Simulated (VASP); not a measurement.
# NiTe2 (P-3m1) in VASP: notebook, part 2 of 2

VASP 6.6.1. The steps go on from the part before.

### 3 Single point, PBEsol (volume scaled by 0.97, then relaxed in part)

The input, INCAR:

```
PREC = Accurate ; ENCUT = 520
EDIFF = 1E-7 ; ISMEAR = 0
SIGMA = 0.1 ; LREAL = F
LASPH = T ; NELM = 60
ALGO = Normal ; ISIF = 2
LWAVE = F ; LCHARG = F
GGA = PS ; NBANDS = 18
```

The input, KPOINTS:

```
regular mesh
0
Gamma
  12 12 8
```

The input, POSCAR:

```
NiTe2
1.0
    3.8032330143      0.0000000000      0.0000000000
   -1.9016165072      3.2936964069      0.0000000000
    0.0000000000      0.0000000000      5.0682668996
Ni Te
1 2
Direct
    0.0000000000      0.0000000000      0.0000000000
    0.3333333333      0.6666666667      0.2558101140
    0.6666666667      0.3333333333      0.7441898860
```

Potentials or basis: VASP PAW PBE potentials, release 64 (Ni, Te).

On the command line:

```
$ cat potpaw_PBE.64/Ni/POTCAR potpaw_PBE.64/Te/POTCAR > POTCAR
$ mpirun -np 1 vasp_std > vasp.out
```

OUTCAR:

```text
PREC = Accurate
   ENCUT = 520
   EDIFF = 1E-7
   ISMEAR = 0
   LREAL = F
   LASPH = T
   NELM = 60
   ISIF = 2
   GGA = PS

 ion  position               nearest neighbor table
   1  0.000  0.000  0.000-   2 2.55   3 2.55   3 2.55   2 2.55   3 2.55   2 2.55
   2  0.333  0.667  0.256-   1 2.55   1 2.55   1 2.55   3 3.31   3 3.31   3 3.31   3 3.40   3 3.40
                             3 3.40
   3  0.667  0.333  0.744-   1 2.55   1 2.55   1 2.55   2 3.31   2 3.31   2 3.31   2 3.40   2 3.40
                             2 3.40

  LATTYP: Found a hexagonal cell.
[... 693 lines left out ...]
     17      16.4178      0.00000
     18      17.1264      0.00000

 [... further k-points ...]
[... 5 lines left out ...]
  --------------------------------------------------------------------------------------
  -------------------------------------------------------------------------------------
  Total        0.8560441      0.8560441      0.8162985     -0.0000000     -0.0000000     -0.0000000
  in kB       21.6028340     21.6028340     20.5998290     -0.0000000     -0.0000000     -0.0000000
  external PRESSURE =      21.2684990 kB  Pullay stress =       0.0000000 kB

 VOLUME and BASIS-vectors are now :
 -----------------------------------------------------------------------------
  energy-cutoff  :      520.00
  volume of cell :       63.49
      direct lattice vectors                 reciprocal lattice vectors
     3.803233014  0.000000000  0.000000000     0.262934192  0.151805127  0.000000000
    -1.901616507  3.293696407  0.000000000     0.000000000  0.303610253  0.000000000
     0.000000000  0.000000000  5.068266900     0.000000000  0.000000000  0.197306105

 POSITION                                       TOTAL-FORCE (eV/Angst)
 -----------------------------------------------------------------------------------
      0.00000      0.00000      0.00000        -0.000000      0.000000      0.000000
     -0.00000      2.19580      1.29651         0.000000      0.000000      0.015426
      1.90162      1.09790      3.77175        -0.000000      0.000000     -0.015426
 -----------------------------------------------------------------------------------
    total drift:                               -0.000000      0.000000     -0.000000

  FREE ENERGIE OF THE ION-ELECTRON SYSTEM (eV)
  ---------------------------------------------------
  free  energy   TOTEN  =       -13.9805848375 eV

  energy  without entropy=      -13.9728881918  energy(sigma->0) =      -13.97673651
```

OSZICAR:

```text
N       E                     dE             d eps       ncg     rms          rms(c)
DAV:   1     0.113139670870E+03    0.11314E+03   -0.91862E+03  4732   0.115E+03
DAV:   2    -0.702821962392E+01   -0.12017E+03   -0.11504E+03  4966   0.234E+02
DAV:   3    -0.149190235333E+02   -0.78908E+01   -0.77084E+01  5956   0.656E+01
DAV:   4    -0.151004418032E+02   -0.18142E+00   -0.18107E+00  5908   0.938E+00
DAV:   5    -0.151050610600E+02   -0.46193E-02   -0.46190E-02  5924   0.161E+00    0.156E+01
DAV:   6    -0.195097976552E+02   -0.44047E+01   -0.41809E+01  5102   0.116E+02    0.225E+01
DAV:   7    -0.141555031851E+02    0.53543E+01   -0.92205E+00  6036   0.728E+01    0.593E+00
DAV:   8    -0.141153403948E+02    0.40163E-01   -0.26074E+00  6164   0.275E+01    0.473E+00
DAV:   9    -0.139824067579E+02    0.13293E+00   -0.82203E-01  5600   0.146E+01    0.187E+00
DAV:  10    -0.139820629504E+02    0.34381E-03   -0.22490E-02  5312   0.116E+00    0.147E+00
DAV:  11    -0.139808320066E+02    0.12309E-02   -0.28777E-03  5734   0.733E-01    0.395E-01
DAV:  12    -0.139807513264E+02    0.80680E-04   -0.27506E-04  5154   0.105E-01    0.269E-01
DAV:  13    -0.139806322659E+02    0.11906E-03   -0.12548E-04  6124   0.196E-01    0.131E-01
DAV:  14    -0.139805935408E+02    0.38725E-04   -0.54161E-05  7108   0.108E-01    0.529E-02
DAV:  15    -0.139805848038E+02    0.87370E-05   -0.23258E-05  7010   0.744E-02    0.938E-03
DAV:  16    -0.139805848040E+02   -0.23692E-09   -0.25848E-06  5396   0.111E-02    0.463E-03
DAV:  17    -0.139805848375E+02   -0.33445E-07   -0.54676E-08  2744   0.219E-03
   1 F= -.13980585E+02 E0= -.13976737E+02  d E =-.769665E-02
```

Run time: 3.8 min. Hardware: 1 thread of AMD EPYC 7R43 (Zen 3), shared host; peak memory 0.25 GiB.

What came out:

```
Free energy            : -13.9806 eV
Pressure               : 2.1 GPa
Largest force          : 0.015 eV/Å
Band gap on the k mesh : zero (band 11 reaches 10.27 eV, above the bottom of band 12 at 8.56 eV)
```

Forces on the atoms (eV/Å):
```
Ni   0.000  0.000  0.000
Te   0.000  0.000  0.015
Te   0.000  0.000 -0.015
```

Caveat: the cell differs from its parent crystal (volume scaled by 0.97, then relaxed in part); the PAW data sets were made with another functional, which shifts forces and pressure a little; spin-orbit coupling is left out, which moves the levels of the heavy elements. Spin polarisation is off, so any magnetic state and its effect on volume and gap are missing.

### 4 Single point, PBEsol

This run uses another cell than the first one, of 21.82 Å³/atom, 1.064 times its volume.

The input, INCAR:

```
ALGO = Normal
EDIFF = 1E-7
ENCUT = 520
GGA = PS
ISIF = 2
ISMEAR = 0
LASPH = T
LCHARG = F
LREAL = F
LWAVE = F
NBANDS = 18
NELM = 60
PREC = Accurate
SIGMA = 0.1
```

The input, KPOINTS:

```
k-points
0
Gamma
  12 12 8
```

The input, POSCAR:

```
NiTe2
1.0
    3.8276480266      0.0000000000      0.0000000000
   -1.9138240133      3.3148404278      0.0000000000
    0.0000000000      0.0000000000      5.1585734813
Ni Te
1 2
Direct
    0.0000000000      0.0000000000      0.0000000000
    0.3333333333      0.6666666667      0.2513772731
    0.6666666667      0.3333333333      0.7486227269
```

On the command line:

```
$ cat potpaw_PBE.64/Ni/POTCAR potpaw_PBE.64/Te/POTCAR > POTCAR
$ mpirun -np 1 vasp_std > vasp.out
```

It took 4.6 min on 1 thread of AMD EPYC 7R43 (Zen 3), shared host; peak memory 0.25 GiB.

The run converged. Its results:

| Quantity | Value |
| --- | --- |
| Free energy | -13.9923 eV |
| Pressure | 0.1 GPa |
| Largest force | 0.021 eV/Å |
| Band gap on the k mesh | zero (band 11 reaches 9.67 eV, above the bottom of band 12 at 8.13 eV) |

Forces on the atoms (eV/Å):
```
Ni   0.000  0.000  0.000
Te   0.000  0.000  0.021
Te   0.000  0.000 -0.021
```

Levels at points of the mesh, in eV from the Fermi level:
```csv
k point,band 9,band 10,band 11,band 12,band 13,band 14
"(0.00, 0.00, 0.00)",0.29,0.29,0.90,0.90,2.54,3.39
"(0.50, 0.00, 0.00)",-2.07,-2.03,-1.83,-0.08,2.16,3.19
"(0.00, 0.00, 0.50)",-0.66,-0.32,-0.32,1.72,1.72,4.57
"(0.50, 0.00, 0.50)",-2.08,-1.99,-0.35,0.34,1.16,4.56
```

Caveat: the PAW data sets were made with another functional, which shifts forces and pressure a little; spin-orbit coupling is left out, which moves the levels of the heavy elements. Spin polarisation is off, so any magnetic state and its effect on volume and gap are missing.

### 5 Single point, PBEsol

This run uses another cell than the first one, of 21.82 Å³/atom, 1.064 times its volume.

The input, INCAR:

```
SYSTEM = NiTe2
ALGO     = Normal         ! electronic algorithm
EDIFF    = 1E-7           ! SCF threshold, eV
ENCUT    = 520            ! plane-wave cutoff, eV
GGA      = PS             ! functional
ISIF     = 2              ! what is computed and relaxed
ISMEAR   = 0              ! smearing method
LASPH    = .True.         ! aspherical terms in the spheres
LCHARG   = .False.        ! write CHGCAR
LREAL    = .False.        ! projectors in reciprocal space
LWAVE    = .False.        ! write WAVECAR
NBANDS   = 18             ! bands
NELM     = 80             ! most SCF steps
PREC     = Accurate       ! precision mode
SIGMA    = 0.1            ! smearing width, eV
```

The input, KPOINTS:

```
k-points
0
Gamma
  12 12 8
  0 0 0
```

POSCAR is that of step 4.

On the command line:

```
$ cat potpaw_PBE.64/Ni/POTCAR potpaw_PBE.64/Te/POTCAR > POTCAR
$ mpirun -np 1 vasp_std > vasp.out
```

It took 3.9 min on 1 thread of AMD EPYC 7R43 (Zen 3), shared host; peak memory 0.25 GiB.

The run converged. Its results:

```
Free energy            : -13.9923 eV
Pressure               : 0.1 GPa
Largest force          : 0.021 eV/Å
Band gap on the k mesh : zero (band 11 reaches 9.67 eV, above the bottom of band 12 at 8.13 eV)
```

Forces in eV/Å, atoms in the order of the input:
```
Ni   0.000  0.000  0.000
Te   0.000  0.000  0.021
Te   0.000  0.000 -0.021
```

Levels at points of the mesh, in eV from the Fermi level:
| k point | band 9 | band 10 | band 11 | band 12 | band 13 | band 14 |
| --- | --- | --- | --- | --- | --- | --- |
| (0.00, 0.00, 0.00) | 0.29 | 0.29 | 0.90 | 0.90 | 2.54 | 3.39 |
| (0.50, 0.00, 0.00) | -2.07 | -2.03 | -1.83 | -0.08 | 2.16 | 3.19 |
| (0.00, 0.00, 0.50) | -0.66 | -0.32 | -0.32 | 1.72 | 1.72 | 4.57 |
| (0.50, 0.00, 0.50) | -2.08 | -1.99 | -0.35 | 0.34 | 1.16 | 4.56 |

Caveat: the PAW data sets were made with another functional, which shifts forces and pressure a little; spin-orbit coupling is left out, which moves the levels of the heavy elements. Spin polarisation is off, so any magnetic state and its effect on volume and gap are missing.

### 6 Summary

```tsv
cell	gap on the mesh (eV)	pressure (GPa)	largest force (eV/Å)
a = 3.777, b = 3.777, c = 4.980 Å, angles 90.0, 90.0, 120.0°, 3 atoms	none	4.9	0.02
a = 3.803, b = 3.803, c = 5.068 Å, angles 90.0, 90.0, 120.0°, 3 atoms	none	2.1	0.02
a = 3.828, b = 3.828, c = 5.159 Å, angles 90.0, 90.0, 120.0°, 3 atoms	none	0.1	0.02
```

Alike in all rows: task single point; level PBEsol; potentials or basis VASP PAW PBE potentials, release 64 (Ni, Te); no spin polarisation; k mesh 12 × 12 × 8; cutoff (eV) 520; smearing gaussian 0.1 eV.

Caveats: the PAW data sets were made with another functional, which shifts forces and pressure a little; spin-orbit coupling is left out, which moves the levels of the heavy elements.

Absolute energies hang on the potentials; compare differences alone.
